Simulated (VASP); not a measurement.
# Sb2PdPt with optB88-vdW: from relaxation to properties, part 7 of 7

Wanted: the relaxed cell of Sb2PdPt and its properties. The cell is invented: it takes the structure of a Materials Project entry for Bi2PdPt (space group 164 there), with some of its atoms replaced by other elements, volume scaled by an estimate. It may not be a known or stable phase. The atoms of the start are displaced at random from the sites of a P-3m1 cell.

VASP 6.6.1; optB88-vdW; plane waves and PAW (Pt, Sb, Pd); invented cell.

So far. Step 13 (Volume scan with optB88-vdW (run 6)): The run ends at a pressure of -4.01 GPa, with forces up to 0.073 eV/Å. Step 14 (Volume scan with optB88-vdW (run 7)): The pressure falls from -4.01 to -5.69 GPa. The parabola predicted -5.62 GPa, +0.07 GPa off.

## 16. Fit for optB88-vdW

This step: Birch-Murnaghan fit, optB88-vdW; plane waves and PAW; invented cell (VASP 6.6.1).

No new run; the numbers come from the runs before.

Numbers from this step:

* pressure derivative of the bulk modulus: 5.411
* r.m.s. error of the fit: 9.33e-6 eV/atom
* minimum inside the sampled range: yes
* bulk modulus: 116.2 GPa
* equilibrium volume of the fit: 21.35 Å³/atom

Table of energy above the fitted minimum by volume:

```
volume (Å³/atom)  energy above the fitted minimum (eV/atom)
           20.06                                     0.0324
           20.49                                     0.0139
           20.91                                    0.00343
           21.34                                    -1.6e-5
           21.77                                    0.00280
           22.19                                     0.0111
           22.62                                     0.0241
```

The fitted volume lies +0.06 % from the relaxed one. The atoms bear forces along the scan, since they were held; freeing them would lower the modulus.

## 17. Relaxing the atoms (optB88-vdW), changed input

This step: optB88-vdW; plane waves and PAW (Pt, Sb, Pd); invented cell (VASP 6.6.1).

With the cell held (ISIF = 2), the atoms move to where the forces vanish. Some settings are moved from the usual, to see what they do.

Contents of INCAR:

```
SYSTEM = Sb2PdPt
PREC = Accurate
ENCUT = 400
EDIFF = 1E-06
NELM = 100
ISMEAR = -1
SIGMA = 0.05
LREAL = .FALSE.
ALGO = Normal
GGA = BO
AGGAC = 0
LUSE_VDW = .TRUE.
PARAM1 = 0.1833333333
PARAM2 = 0.22
LASPH = .TRUE.
NBANDS = 39
LORBIT = 11
LWAVE = .FALSE.
LCHARG = .FALSE.
KPAR = 2
IBRION = 2
NSW = 60
ISIF = 2
EDIFFG = -0.01
NELECT = 31
```

Contents of POSCAR:

```
Sb2PdPt
1.0
    4.1569666400      0.0000000000      0.0000000000
   -2.0784833200      3.6000387100      0.0000000000
    0.0000000000      0.0000000000      5.7040739400
Pt Sb Pd
1 2 1
Direct
    0.0000000000      0.0000000000      0.0000000000
    0.3333333330      0.6666666670      0.7545235140
    0.6666666670      0.3333333330      0.2454764860
    0.0000000000      0.0000000000      0.5000000000
```

Contents of KPOINTS:

```
Automatic mesh
0
Gamma
6 6 4
0 0 0
```

The projector-augmented-wave data sets are Pt, Sb and Pd (PBE family, release 64).

Started as:

```
$ mpirun -np 2 vasp_std
```

The log of the run:

```text
[... set-up lines as in an earlier step ...]
 entering main loop
       N       E                     dE             d eps       ncg     rms          rms(c)
DAV:   1     0.151881820624E+03    0.15188E+03   -0.10156E+04  1904   0.551E+02
DAV:   2     0.269237188665E+01   -0.14919E+03   -0.13745E+03  2212   0.149E+02
DAV:   3    -0.258189550009E+01   -0.52743E+01   -0.51976E+01  2245   0.277E+01
DAV:   4    -0.262723268825E+01   -0.45337E-01   -0.45326E-01  2139   0.281E+00
DAV:   5    -0.262808089313E+01   -0.84820E-03   -0.84819E-03  2268   0.397E-01BRMIX: very serious problems
 the old and the new charge density differ
 old charge density:    30.00000 new   31.00000
BRMIX: very serious problems
 the old and the new charge density differ
 old charge density:    30.00000 new   31.00000
    0.103E+01
DAV:   6    -0.252535530254E+01    0.10273E+00   -0.28996E-01  2154   0.552E+00    0.627E+00
DAV:   7    -0.248510986298E+01    0.40245E-01   -0.29209E-01  2047   0.568E+00    0.338E+00
DAV:   8    -0.241840251999E+01    0.66707E-01   -0.71355E-02  2105   0.308E+00    0.349E-01
DAV:   9    -0.241925167680E+01   -0.84916E-03   -0.10830E-02  2207   0.433E-01    0.192E-01
DAV:  10    -0.241923476643E+01    0.16910E-04   -0.28088E-04  2126   0.982E-02    0.954E-02
DAV:  11    -0.241930779177E+01   -0.73025E-04   -0.11288E-04  2196   0.430E-02    0.126E-02
DAV:  12    -0.241931487910E+01   -0.70873E-05   -0.70443E-06  2098   0.111E-02    0.735E-03
DAV:  13    -0.241931505203E+01   -0.17292E-06   -0.13817E-06  1998   0.668E-03
   1 F= -.24193151E+01 E0= -.24124013E+01  d E =-.241932E+01
 curvature:   0.00 expect dE= 0.000E+00 dE for cont linesearch  0.000E+00
 trial: gam= 0.00000 g(F)=  0.926E-03 g(S)=  0.000E+00 ort = 0.000E+00 (trialstep = 0.100E+01)
 search vector abs. value=  0.926E-03
 bond charge predicted
       N       E                     dE             d eps       ncg     rms          rms(c)
DAV:   1    -0.242006528751E+01   -0.75041E-03   -0.46876E-03  1907   0.346E-01    0.506E-02
DAV:   2    -0.242008295044E+01   -0.17663E-04   -0.29899E-04  2225   0.110E-01    0.448E-02
DAV:   3    -0.242007456636E+01    0.83841E-05   -0.33331E-05  2099   0.553E-02    0.228E-02
DAV:   4    -0.242007423941E+01    0.32696E-06   -0.21480E-06  2217   0.827E-03
   2 F= -.24200742E+01 E0= -.24130683E+01  d E =-.759187E-03
 trial-energy change:   -0.000759  1 .order   -0.000759   -0.000926   -0.000593
 step:   2.7859(harm=  2.7859)  dis= 0.01316  next Energy=    -2.420604 (dE=-0.129E-02)
 bond charge predicted
       N       E                     dE             d eps       ncg     rms          rms(c)
DAV:   1    -0.242058849298E+01   -0.51393E-03   -0.14970E-02  1907   0.618E-01    0.905E-02
DAV:   2    -0.242064491312E+01   -0.56420E-04   -0.96013E-04  2204   0.196E-01    0.798E-02
DAV:   3    -0.242061849938E+01    0.26414E-04   -0.10474E-04  2085   0.980E-02    0.409E-02
DAV:   4    -0.242061714451E+01    0.13549E-05   -0.67719E-06  2264   0.145E-02    0.556E-03
DAV:   5    -0.242061720506E+01   -0.60549E-07   -0.56053E-07  1342   0.440E-03
   3 F= -.24206172E+01 E0= -.24134593E+01  d E =-.130215E-02
 curvature:  -1.39 expect dE=-0.324E-06 dE for cont linesearch -0.324E-06
 trial: gam=-0.01561 g(F)=  0.233E-06 g(S)=  0.000E+00 ort = 0.147E-04 (trialstep = 0.136E+01)
 search vector abs. value=  0.159E-09
 reached required accuracy - stopping structural energy minimisation
```

It took 70 s on 2 MPI ranks of Intel Xeon 6975P-C (Granite Rapids), shared host; peak memory 0.8 GiB.

From OUTCAR (step 17):

```text
NELECT = 31

 ion  position               nearest neighbor table
   1  0.000  0.000  0.000-   2 2.78   3 2.78   2 2.78   3 2.78   3 2.78   2 2.78   4 2.85   4 2.85

   k-points           NKPTS =     24   k-points in BZ     NKDIM =     24   number of bands    NBANDS=     39

 E-fermi :   9.4887

 k-point     1 :       0.0000    0.0000    0.0000
  band No.  band energies     occupation
    ...
     11       6.9404      2.00000
     12       6.9404      2.00000
     13       9.1998      1.99384
     14       9.2404      1.98616
     15       9.2404      1.98616
     16      11.0987      0.00000
     17      11.8481      0.00000
     18      12.2482      0.00000
     19      12.2482      0.00000
     20      13.0595      0.00000
    ...

Total vdW correction in eV:      5.6007493

  Total       16.5081103     16.5081103     15.0927963      0.0000000      0.0000000      0.0000000
  in kB      309.8411448    309.8411443    283.2770801      0.0000000      0.0000000      0.0000000
  external PRESSURE =     300.9864564 kB  Pullay stress =       0.0000000 kB

 POSITION                                       TOTAL-FORCE (eV/Angst)
 -----------------------------------------------------------------------------------
      0.00000      0.00000      0.00000         0.000000      0.000000      0.000000
     -0.00000      2.40003      4.31702        -0.000000      0.000000      0.001553
      2.07848      1.20001      1.38705         0.000000     -0.000000     -0.001553
      0.00000      0.00000      2.85204         0.000000      0.000000      0.000000
 -----------------------------------------------------------------------------------
    total drift:                                0.000000     -0.000000      0.000000

  FREE ENERGIE OF THE ION-ELECTRON SYSTEM (eV)
  ---------------------------------------------------
  free  energy   TOTEN  =        -2.4206172051 eV

  energy  without entropy=       -2.4063014745  energy(sigma->0) =       -2.41345934

Total vdW correction in eV:      5.6007462

[... 7 parts as in an earlier step ...]

[... 9 further parts left out ...]
```

The run converged; its settings lie outside those of the reference runs, so its numbers are set aside.

Settings moved from the usual: NELECT = 31.0 and NBANDS = 39.

NELECT differs from the neutral count, so the cell is charged against a uniform background: another system, not a numerical setting. Empty bands beyond the smearing tail don't enter the ground state, so NBANDS mostly costs time.

## 18. Summary of results

```json
{
  "relaxed volume": "21.34 Å³/atom",
  "relaxed conventional cell a, b, c": "4.157, 4.157, 5.704 Å; angles 90.0, 90.0, 120.0°",
  "space group after relaxing, within 0.02 Å (lengths above averaged to it)": "P-3m1 (No. 164)",
  "band gap": "none, a metal",
  "DOS at the Fermi level": "2.14 states/eV/cell",
  "highest zone-centre mode": "171 cm⁻¹",
  "bulk modulus from the fit": "116 GPa",
  "volume from the fit": "21.4 Å³/atom"
}
```

What this shows: With optB88-vdW, Sb2PdPt relaxes to 21.34 Å³/atom in space group P-3m1, comes out as a metal and has a bulk modulus of 116 GPa at fixed shape and positions, an upper bound. Band structure (optB88-vdW): Of the bands kept, 4 cross the Fermi level on this path. Zone-centre phonons (optB88-vdW): The highest mode in this list at Γ, 171.5 cm⁻¹, has its largest share on Pd (68 % of the kinetic energy). Spin-orbit coupling is left out, and with elements this heavy it would split and shift bands near the Fermi level. The k-sampling is coarse for a metal, so the Fermi level, pressures and the shape of the cell carry errors. Modes at Γ alone can't show that the crystal is stable at other wave vectors. No search among competing phases was made. All values are for a static lattice at zero temperature.

[Lines on the potential files, build, host, timing and source positions are cut from VASP's logs without a mark.]

[Logs are printed without paths, hosts, clocks, repeated set-up lines and the standing remarks that a program may print on its own settings, such as how far it seeks lower states.]

[Hosts, paths, dates, database ids (printed as entryN), source tags and the programs' standing remarks are cut or masked in the printed files.]

[A measured line is paired with the nearest computed mode of its activity, which favours agreement.]

[In band tables of VASP the shares of atoms and orbitals are scaled to a sum of 1 inside the atoms' spheres.]
